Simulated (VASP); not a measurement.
# ScBC (P6_3/mmc) in VASP: notebook, part 2 of 2

VASP 6.6.1. Earlier steps stand in the parts before.

### 3 Relaxation of cell and atoms, r2SCAN, target pressure 40 GPa, at which the enthalpy is minimised

POSCAR reads:

```
ScBC
1.0
    2.9161490700      0.0000000000      0.0000000000
   -1.4580745400      2.5254591800      0.0000000000
    0.0000000000      0.0000000000      7.3161141400
Sc B C
2 2 2
Direct
    0.0000000000      0.0000000000      0.0000000000
    0.0000000000      0.0000000000      0.5000000000
    0.6666666667      0.3333333333      0.2500000000
    0.3333333333      0.6666666667      0.7500000000
    0.6666666667      0.3333333333      0.7500000000
    0.3333333333      0.6666666667      0.2500000000
```

INCAR.step1 reads:

```
PREC     = Accurate       # precision mode
ENCUT    = 600            # plane-wave cutoff, eV
ISMEAR   = -1             # smearing method
SIGMA    = 0.15           # smearing width, eV
LREAL    = False          # projectors in reciprocal space
LASPH    = True           # aspherical terms in the spheres
NELM     = 80             # most SCF steps
GGA      = PE             # functional
ALGO     = Normal         # electronic algorithm
EDIFF    = 1E-4           # SCF threshold, eV
LWAVE    = True           # write WAVECAR
LCHARG   = False          # write CHGCAR
```

INCAR.step2 reads:

```
PREC     = Accurate       # precision mode
ENCUT    = 600            # plane-wave cutoff, eV
EDIFF    = 1E-6           # SCF threshold, eV
ISMEAR   = -1             # smearing method
SIGMA    = 0.15           # smearing width, eV
LREAL    = False          # projectors in reciprocal space
LASPH    = True           # aspherical terms in the spheres
NELM     = 80             # most SCF steps
ALGO     = Normal         # electronic algorithm
ISIF     = 3              # what is computed and relaxed
LWAVE    = False          # write WAVECAR
LCHARG   = False          # write CHGCAR
METAGGA  = R2SCAN         # meta-GGA
LMIXTAU  = True         
IBRION   = 2              # ionic algorithm
NSW      = 80             # ionic steps
EDIFFG   = -0.01          # ionic threshold
PSTRESS  = 400.0        
ISTART   = 1
```

KPOINTS reads:

```
regular mesh
0
Gamma
  9 9 3
```

Potentials or basis: VASP PAW PBE potentials, release 64 (Sc_sv, B, C).

Command:

```sh
$ cat potpaw_PBE.64/Sc_sv/POTCAR potpaw_PBE.64/B/POTCAR potpaw_PBE.64/C/POTCAR > POTCAR
$ cp INCAR.step1 INCAR
$ mpirun -np 1 vasp_std > vasp.out
$ cp INCAR.step2 INCAR
$ mpirun -np 1 vasp_std > vasp.out
```

OUTCAR:

```text
PREC = Accurate
   ENCUT = 600
   EDIFF = 1E-6
   ISMEAR = -1
   LREAL = False
   LASPH = True
   NELM = 80
   ISIF = 3
   METAGGA = R2SCAN
   IBRION = 2
   NSW = 80
   EDIFFG = -0.01
   PSTRESS = 400.0
   ISTART = 1

 ion  position               nearest neighbor table
   1  0.000  0.000  0.000-   3 2.49   5 2.49   4 2.49   6 2.49   5 2.49   6 2.49   3 2.49   4 2.49
                             3 2.49   5 2.49   4 2.49   6 2.49
   2  0.000  0.000  0.500-   3 2.49   5 2.49   4 2.49   6 2.49   5 2.49   6 2.49   3 2.49   4 2.49
                             3 2.49   5 2.49   4 2.49   6 2.49
   3  0.667  0.333  0.250-   6 1.68   6 1.68   6 1.68   1 2.49   2 2.49   1 2.49   2 2.49   1 2.49
                             2 2.49
   4  0.333  0.667  0.750-   5 1.68   5 1.68   5 1.68   2 2.49   1 2.49   1 2.49   2 2.49   2 2.49
                             1 2.49
   5  0.667  0.333  0.750-   4 1.68   4 1.68   4 1.68   1 2.49   2 2.49   1 2.49   2 2.49   1 2.49
                             2 2.49
   6  0.333  0.667  0.250-   3 1.68   3 1.68   3 1.68   2 2.49   1 2.49   1 2.49   2 2.49   2 2.49
                             1 2.49

[... 200 lines left out ...]
 fundamental gap:      0.0857636538
 Fermi energy:         8.9065831761

 k-point     1 :       0.0000    0.0000    0.0000
  band No.  band energies     occupation
      1     -42.4827      2.00000
      2     -42.4736      2.00000
      3     -20.6297      2.00000
      4     -20.3976      2.00000
      5     -19.7034      2.00000
      6     -19.7034      2.00000
[... 924 lines left out ...]
--------------------------------------- Ionic step        9  -------------------------------------------

 number of electron      35.9999999 magnetization

 Free energy of the ion-electron system (eV)
  ---------------------------------------------------
  ext. energy  EPLUGINS =         0.00000000
  ---------------------------------------------------
  free energy    TOTEN  =       -60.49598741 eV

  energy without entropy =      -60.44229110  energy(sigma->0) =      -60.46913925

 E-fermi :  10.2374     XC(G=0): -14.1359

 val. band max:        9.9868835244   @ k =   0.1111   0.1111   0.3333
 cond. band min:      10.2543194753   @ k =   0.1111  -0.0000   0.3333
 fundamental gap:      0.2674359510
 Fermi energy:        10.2373692494

 k-point     1 :       0.0000    0.0000    0.0000
  band No.  band energies     occupation
      1     -40.8612      2.00000
      2     -40.8396      2.00000
      3     -19.3334      2.00000
      4     -18.8702      2.00000
      5     -17.9029      2.00000
      6     -17.9029      2.00000
[... 626 lines left out ...]
  energy  without entropy=      -60.4422910975  energy(sigma->0) =      -60.46913925

  enthalpy is  TOTEN    =       -48.7294457665 eV   P V=       11.7665416413

 reached required accuracy - stopping structural energy minimisation
```

OSZICAR.step1:

```text
N       E                     dE             d eps       ncg     rms          rms(c)
DAV:   1     0.493163892557E+03    0.49316E+03   -0.18304E+04  1056   0.199E+03
DAV:   2     0.733486036267E+01   -0.48583E+03   -0.48017E+03  1302   0.662E+02
DAV:   3    -0.503179596522E+02   -0.57653E+02   -0.56080E+02  1802   0.224E+02
DAV:   4    -0.532472868626E+02   -0.29293E+01   -0.28478E+01  1704   0.420E+01
DAV:   5    -0.533028051849E+02   -0.55518E-01   -0.55456E-01  1684   0.666E+00    0.188E+01
DAV:   6    -0.480291566876E+02    0.52736E+01   -0.26029E+01  1632   0.445E+01    0.765E+00
DAV:   7    -0.480039957239E+02    0.25161E-01   -0.83884E-01  1636   0.798E+00    0.437E+00
DAV:   8    -0.479790975884E+02    0.24898E-01   -0.25852E-01  1690   0.341E+00    0.645E-01
DAV:   9    -0.479700635041E+02    0.90341E-02   -0.23276E-02  1736   0.120E+00    0.342E-01
DAV:  10    -0.479675221976E+02    0.25413E-02   -0.18945E-02  1392   0.647E-01    0.661E-02
DAV:  11    -0.479675064380E+02    0.15760E-04   -0.65421E-04  1320   0.260E-01
   1 F= -.47967506E+02 E0= -.47932927E+02  d E =-.691596E-01
```

Run time: 6.8 min. Hardware: 1 thread of Intel Xeon 6975P-C (Granite Rapids), shared host; peak memory 0.22 GiB.

Results:

- Free energy: -60.4960 eV
- Relaxed volume: 7.86 Å³/atom
- Relaxed cell: a = 2.808 Å, b = 2.808 Å, c = 6.904 Å, α = 90.00°, β = 90.00°, γ = 120.00°
- Space group after relaxing (to 0.1 Å): P6_3/mmc (No. 194)
- Energy change on relaxing (the run minimises the enthalpy): +126.4 meV/atom
- Ionic steps: 9
- Pressure after relaxing: 40.0 GPa
- Band gap on the k mesh: zero (bands 18 and 19 overlap by 1.24 eV)

Step by step:
| step | energy change (eV) | largest force (eV/Å) | pressure (GPa) | volume (Å³) |
| --- | --- | --- | --- | --- |
| 1 | 0.0000 | 0.0000 | 0.11 | 53.88 |
| 2 | 5.7385 | 0.0000 | 154.55 | 38.26 |
| 3 | 0.6555 | 0.0000 | 36.93 | 47.63 |
| 4 | 0.7315 | 0.0000 | 39.44 | 47.31 |
| 5 | 0.7629 | 0.0000 | 40.44 | 47.18 |
| 6 | 0.7759 | 0.0000 | 40.71 | 47.06 |
| 7 | 0.7827 | 0.0000 | 40.80 | 47.04 |
| 8 | 0.7217 | 0.0000 | 38.85 | 47.28 |
| 9 | 0.7587 | 0.0000 | 40.02 | 47.13 |

Final structure:
```
Sc B C
1.0
     2.80750    0.00000    0.00000
    -1.40375    2.43137    0.00000
     0.00000    0.00000    6.90443
Sc B C
2 2 2
Direct
  0.00000 0.00000 0.00000
  0.00000 0.00000 0.50000
  0.66667 0.33333 0.25000
  0.33333 0.66667 0.75000
  0.66667 0.33333 0.75000
  0.33333 0.66667 0.25000
```

Caveat: the cell is relaxed towards a set pressure, so the run minimises the enthalpy, not the energy; the PAW data sets were made with another functional, which shifts forces and pressure a little.
